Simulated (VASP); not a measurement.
# SrFeO3 (Pm-3m) in VASP: a series of runs, part 2 of 3

VASP 6.6.1. The steps go on from the part before.

### 3 Single point, LDA, collinear spin, ferromagnetic start

This run uses another cell than the first one, of 10.37 Å³/atom.

INCAR reads:

```
SYSTEM = SrFeO3
ALGO = Normal
EDIFF = 1E-6
ENCUT = 700
GGA = CA
GGA_COMPAT = .FALSE.
ISIF = 2
ISMEAR = -1
ISPIN = 2
LASPH = .TRUE.
LCHARG = .FALSE.
LMAXMIX = 4
LORBIT = 11
LREAL = .FALSE.
LWAVE = .FALSE.
MAGMOM = 0 4.5 0 0 0
NBANDS = 34
NELM = 200
PREC = Accurate
SIGMA = 0.05
```

KPOINTS reads:

```
k-points
0
G
  7 7 7
  0 0 0
```

POSCAR reads:

```
SrFeO3
1.0
    3.7288436079      0.0000000000      0.0000000000
    0.0000000000      3.7288436079      0.0000000000
    0.0000000000      0.0000000000      3.7288436079
Sr Fe O
1 1 3
Direct
    0.0000000000      0.0000000000      0.0000000000
    0.5000000000      0.5000000000      0.5000000000
    0.0000000000      0.5000000000      0.5000000000
    0.5000000000      0.0000000000      0.5000000000
    0.5000000000      0.5000000000      0.0000000000
```

Potentials or basis: VASP PAW LDA potentials, release 64 (Sr_sv, Fe_sv, O).

Run with:

```bash
> cat potpaw_LDA.64/Sr_sv/POTCAR potpaw_LDA.64/Fe_sv/POTCAR potpaw_LDA.64/O/POTCAR > POTCAR
> mpirun -np 1 vasp_std > vasp.out
```

OUTCAR:

```text
SYSTEM = SrFeO3
   EDIFF = 1E-6
   ENCUT = 700
   GGA = CA
   ISIF = 2
   ISMEAR = -1
   ISPIN = 2
   LASPH = .TRUE.
   LORBIT = 11
   LREAL = .FALSE.
   NELM = 200
   PREC = Accurate

 ion  position               nearest neighbor table
   1  0.000  0.000  0.000-   3 2.64   4 2.64   5 2.64   3 2.64   4 2.64   3 2.64   5 2.64   3 2.64
                             4 2.64   5 2.64   4 2.64   5 2.64   2 3.23   2 3.23   2 3.23   2 3.23
   2  0.500  0.500  0.500-   3 1.86   4 1.86   5 1.86   5 1.86   4 1.86   3 1.86   1 3.23   1 3.23
                             1 3.23   1 3.23   1 3.23   1 3.23   1 3.23   1 3.23
   3  0.000  0.500  0.500-   2 1.86   2 1.86   1 2.64   1 2.64   1 2.64   1 2.64
   4  0.500  0.000  0.500-   2 1.86   2 1.86   1 2.64   1 2.64   1 2.64   1 2.64
   5  0.500  0.500  0.000-   2 1.86   2 1.86   1 2.64   1 2.64   1 2.64   1 2.64

  LATTYP: Found a simple cubic cell.
 ALAT       =     3.7288436079

  Lattice vectors:

 A1 = (   3.7288436079,   0.0000000000,   0.0000000000)
 A2 = (   0.0000000000,   3.7288436079,   0.0000000000)
 A3 = (   0.0000000000,   0.0000000000,   3.7288436079)

Analysis of symmetry for initial positions (statically):
=====================================================================
 Subroutine PRICEL returns:
 Original cell was already a primitive cell.

 Routine SETGRP: Setting up the symmetry group for a
 simple cubic supercell.

 Subroutine GETGRP returns: Found 48 space group operations
 (whereof 48 operations were pure point group operations)
 out of a pool of 48 trial point group operations.

The static configuration has the point symmetry O_h .

Analysis of symmetry for dynamics (positions and initial velocities):
=====================================================================
 Subroutine PRICEL returns:
 Original cell was already a primitive cell.

 Routine SETGRP: Setting up the symmetry group for a
 simple cubic supercell.

 Subroutine GETGRP returns: Found 48 space group operations
 (whereof 48 operations were pure point group operations)
 out of a pool of 48 trial point group operations.

The dynamic configuration has the point symmetry O_h .

Analysis of structural, dynamic, and magnetic symmetry:
=====================================================================
 Subroutine PRICEL returns:
 Original cell was already a primitive cell.

 Routine SETGRP: Setting up the symmetry group for a
 simple cubic supercell.

 Subroutine GETGRP returns: Found 48 space group operations
 (whereof 48 operations were pure point group operations)
 out of a pool of 48 trial point group operations.

The overall configuration has the point symmetry O_h .

 Subroutine INISYM returns: Found 48 space group operations
 (whereof 48 operations are pure point group operations),
 and found     1 'primitive' translations

----------------------------------------------------------------------------------------

                                     Primitive cell

  volume of cell :      51.8469

  direct lattice vectors                    reciprocal lattice vectors
     3.728843608  0.000000000  0.000000000     0.268179657  0.000000000  0.000000000
     0.000000000  3.728843608  0.000000000     0.000000000  0.268179657  0.000000000
     0.000000000  0.000000000  3.728843608     0.000000000  0.000000000  0.268179657

  length of vectors
[... 84 lines left out ...]
   LREAL  =      F    real-space projection
   EDIFFG = 0.1E-04   stopping-criterion for IOM
   NSW    =      0    number of steps for IOM
   IBRION =     -1    ionic relax: 0-MD 1-quasi-New 2-CG
   NFREE  =      0    steps in history (QN), initial steepest desc. (CG)
   ISIF   =      2    stress and relaxation
   ISYM   =      2    0-nonsym 1-usesym 2-fastsym
   POTIM  = 0.5000    time-step for ionic-motion
   TEBEG  =    0.0;   TEEND  =   0.0 temperature during run
   PSTRESS=    0.0 pullay stress
   NELECT =      44.0000    total number of electrons
   NUPDOWN=      -1.0000    fix difference up-down
   EMIN   =  10.00;   EMAX   =-10.00  energy-range for DOS
   EFERMI =   0.00;   METHOD = LEGACY
   ISMEAR =    -1;   SIGMA  =   0.05  broadening in eV -4-tet -1-fermi 0-gaus
   EFERMI_NEDOS =   21; number of points for ismear=-14 and -15
   IALGO  =     38    algorithm
   IMIX   =      4    mixing-type and parameters
     AMIX     =   0.40;   BMIX     =  1.00
     AMIX_MAG =   1.60;   BMIX_MAG =  1.00
  volume/ion in A,a.u.               =      10.37        69.98
  Fermi-wavevector in a.u.,A,eV,Ry     =   1.549952  2.928984 32.685968  2.402351
  Thomas-Fermi vector in A             =   2.654685
   LORBIT       =     11    0 simple, 1 ext, 2 COOP (PROOUT), +10 PAW based schemes
   GGA     = CA    functional components
   LHFCALC =     F    Hartree Fock is set to
   AEXX    =    0.0000 exact exchange contribution
   IVDW    =     0    specifies the selected vdW correction
   LEPSILON=     F    determine dielectric tensor
   LRPA    =     F    only Hartree local field effects (RPA)
 spin polarized calculation
  energy-cutoff  :      700.00
  volume of cell :       51.85
 maximum number of plane-waves:      2224
   NGX = 17   NGY = 17   NGZ = 17

 number of electron      44.0000031 magnetization       2.9404204

 Free energy of the ion-electron system (eV)
  ---------------------------------------------------
  ext. energy  EPLUGINS =         0.00000000
  ---------------------------------------------------
  free energy    TOTEN  =       -39.13754822 eV

  energy without entropy =      -39.12806904  energy(sigma->0) =      -39.13280863

 E-fermi :   5.6034     XC(G=0): -12.5699

 val. band max:        5.5620672446   @ k =   0.4286   0.1429   0.1429
 cond. band min:       5.6465750205   @ k =   0.2857   0.1429   0.1429
 fundamental gap:      0.0845077759
 Fermi energy:         5.6033911159

 spin component 1

 k-point     1 :       0.0000    0.0000    0.0000
  band No.  band energies     occupation
      1     -83.0897      1.00000
      2     -49.6252      1.00000
      3     -49.6252      1.00000
      4     -49.6252      1.00000
      5     -26.9977      1.00000
      6     -13.4536      1.00000
[... 729 lines left out ...]
     33      20.7685      0.00000
     34      20.7685      0.00000
 Fermi energy:         5.6033911159

 spin component 2

 k-point     1 :       0.0000    0.0000    0.0000
  band No.  band energies     occupation
      1     -80.4374      1.00000
      2     -47.0708      1.00000
      3     -47.0708      1.00000
      4     -47.0708      1.00000
      5     -26.9832      1.00000
      6     -13.1992      1.00000
[... 729 lines left out ...]
     33      20.9482      0.00000
     34      20.9482      0.00000

------------------------ aborting loop because EDIFF is reached ----------------------------------------

  FORCE on cell =-STRESS in cart. coord.  units (eV):
  Direction    XX          YY          ZZ          XY          YZ          ZX
  --------------------------------------------------------------------------------------
  -------------------------------------------------------------------------------------
  Total       -0.0139225     -0.0139225     -0.0139225      0.0000000     -0.0000000      0.0000000
  in kB       -0.4302342     -0.4302342     -0.4302342      0.0000000     -0.0000000      0.0000000
  external PRESSURE =      -0.4302342 kB  Pullay stress =       0.0000000 kB

 VOLUME and BASIS-vectors are now :
 -----------------------------------------------------------------------------
  energy-cutoff  :      700.00
  volume of cell :       51.85
      direct lattice vectors                 reciprocal lattice vectors
     3.728843608  0.000000000  0.000000000     0.268179657  0.000000000  0.000000000
     0.000000000  3.728843608  0.000000000     0.000000000  0.268179657  0.000000000
     0.000000000  0.000000000  3.728843608     0.000000000  0.000000000  0.268179657

 POSITION                                       TOTAL-FORCE (eV/Angst)
 -----------------------------------------------------------------------------------
      0.00000      0.00000      0.00000         0.000000      0.000000      0.000000
      1.86442      1.86442      1.86442         0.000000      0.000000      0.000000
      0.00000      1.86442      1.86442         0.000000      0.000000      0.000000
      1.86442      0.00000      1.86442         0.000000      0.000000      0.000000
      1.86442      1.86442      0.00000         0.000000      0.000000      0.000000
 -----------------------------------------------------------------------------------
    total drift:                                0.000000     -0.000000     -0.000000

  FREE ENERGIE OF THE ION-ELECTRON SYSTEM (eV)
  ---------------------------------------------------
  free  energy   TOTEN  =       -39.1375482186 eV

  energy  without entropy=      -39.1280690388  energy(sigma->0) =      -39.13280863

 total charge

# of ion       s       p       d       tot
------------------------------------------
    1        2.004   5.811   0.264   8.079
    2        2.170   6.077   5.359  13.606
    3        1.552   3.452   0.000   5.004
    4        1.552   3.452   0.000   5.004
    5        1.552   3.452   0.000   5.004
--------------------------------------------------
tot          8.829  22.244   5.623  36.697

 magnetization (x)

# of ion       s       p       d       tot
------------------------------------------
    1        0.002   0.007   0.009   0.018
    2        0.007   0.005   2.299   2.312
    3        0.008   0.128   0.000   0.136
    4        0.008   0.128   0.000   0.136
    5        0.008   0.128   0.000   0.136
--------------------------------------------------
tot          0.035   0.396   2.308   2.739
```

It took 67 s on 1 thread of AMD EPYC 7R13 (Zen 3), shared host; peak memory 0.19 GiB.

Results:

```
Free energy                                           : -39.1375 eV
Pressure                                              : 0.0 GPa
Net moment                                            : 2.94 μB per cell
Site moments                                          : Sr +0.02; Fe +2.31; O +0.14 μB
Valence electrons inside the program's atomic spheres : Sr 8.08; Fe 13.61; O 5.00
```

Caveat: a cell with one magnetic atom can't hold antiferromagnetic order, which such compounds often take; semilocal functionals often make such compounds metallic where correlation or magnetic order opens a gap, which also shifts bond lengths.

### 4 Relaxation of cell and atoms, LDA, collinear spin, ferromagnetic start

This run uses another cell than the first one, of 11.23 Å³/atom.

INCAR reads:

```
  PREC = Accurate
  ENCUT = 700
  EDIFF = 1E-7
  ISMEAR = -1
  SIGMA = 0.05
  LREAL = F
  LASPH = T
  NELM = 200
  ALGO = Normal
  ISIF = 3
  LWAVE = F
  LCHARG = F
  ISPIN = 2
  MAGMOM = 0 4.5 0 0 0
  LORBIT = 11
  LMAXMIX = 4
  GGA = CA
  IBRION = 2
  NSW = 80
  EDIFFG = -0.01
  GGA_COMPAT = F
  NELMIN = 4
```

KPOINTS reads:

```
regular mesh
0
Gamma
  7 7 7
```

POSCAR, as its differences from that of step 3:

```diff
@@ -2,5 +2,5 @@
 1.0
-    3.7288436079      0.0000000000      0.0000000000
-    0.0000000000      3.7288436079      0.0000000000
-    0.0000000000      0.0000000000      3.7288436079
+    3.8288140000      0.0000000000      0.0000000000
+    0.0000000000      3.8288140000      0.0000000000
+    0.0000000000      0.0000000000      3.8288140000
 Sr Fe O
```

Run with:

```bash
> cat potpaw_LDA.64/Sr_sv/POTCAR potpaw_LDA.64/Fe_sv/POTCAR potpaw_LDA.64/O/POTCAR > POTCAR
> mpirun -np 1 vasp_std > vasp.out
```

It took 4.7 min on 1 thread of Intel Xeon Platinum 8488C (Sapphire Rapids), shared host; peak memory 0.24 GiB.

The run converged. Its results:

* Free energy: -39.1498 eV
* Relaxed volume: 10.39 Å³/atom
* Relaxed cell: a = 3.731 Å, b = 3.731 Å, c = 3.731 Å, α = 90.00°, β = 90.00°, γ = 90.00°
* Space group after relaxing (to 0.1 Å): Pm-3m (No. 221)
* Energy gained by relaxing: 36.2 meV/atom
* Ionic steps: 3
* Pressure after relaxing: -0.1 GPa
* Net moment: 2.94 μB per cell
* Site moments: Sr +0.02; Fe +2.31; O +0.14 μB
* Valence electrons inside the program's atomic spheres: Sr 8.08; Fe 13.60; O 5.00

Step by step:
```
step  energy change (eV)  largest force (eV/Å)  pressure (GPa)  volume (Å³)
   1              0.0000                0.0000          -12.75        56.13
   2             -0.0819                0.0000           12.43        49.18
   3             -0.1811                0.0000           -0.15        51.93
```

Final structure:
```yaml
crystal:
  lattice:
    - [3.73094, 0.00000, 0.00000]
    - [0.00000, 3.73094, 0.00000]
    - [0.00000, 0.00000, 3.73094]
  atoms:
    - { symbol: Sr, position: [0.00000, 0.00000, 0.00000] }
    - { symbol: Fe, position: [0.50000, 0.50000, 0.50000] }
    - { symbol: O, position: [0.00000, 0.50000, 0.50000] }
    - { symbol: O, position: [0.50000, 0.00000, 0.50000] }
    - { symbol: O, position: [0.50000, 0.50000, 0.00000] }
```

Levels at points of the mesh, in eV from the Fermi level:
Spin up:
```
           k point  band 22  band 23  band 24  band 25  band 26  band 27
(0.00, 0.00, 0.00)    -1.60    -1.34    -1.34    -1.34     4.87     4.87
```
Spin down:
```csv
k point,band 16,band 17,band 18,band 19,band 20,band 21,band 22,band 23,band 24,band 25
"(0.00, 0.00, 0.00)",-1.91,-1.91,-1.09,-1.09,-1.09,-1.02,-1.02,-1.02,0.45,0.45
```

Caveat: a cell with one magnetic atom can't hold antiferromagnetic order, which such compounds often take; semilocal functionals often make such compounds metallic where correlation or magnetic order opens a gap, which also shifts bond lengths. With open d or f shells a metallic result of LDA can be an artefact of self-interaction; +U or a hybrid may open a gap.

[end of part 2 of 3]
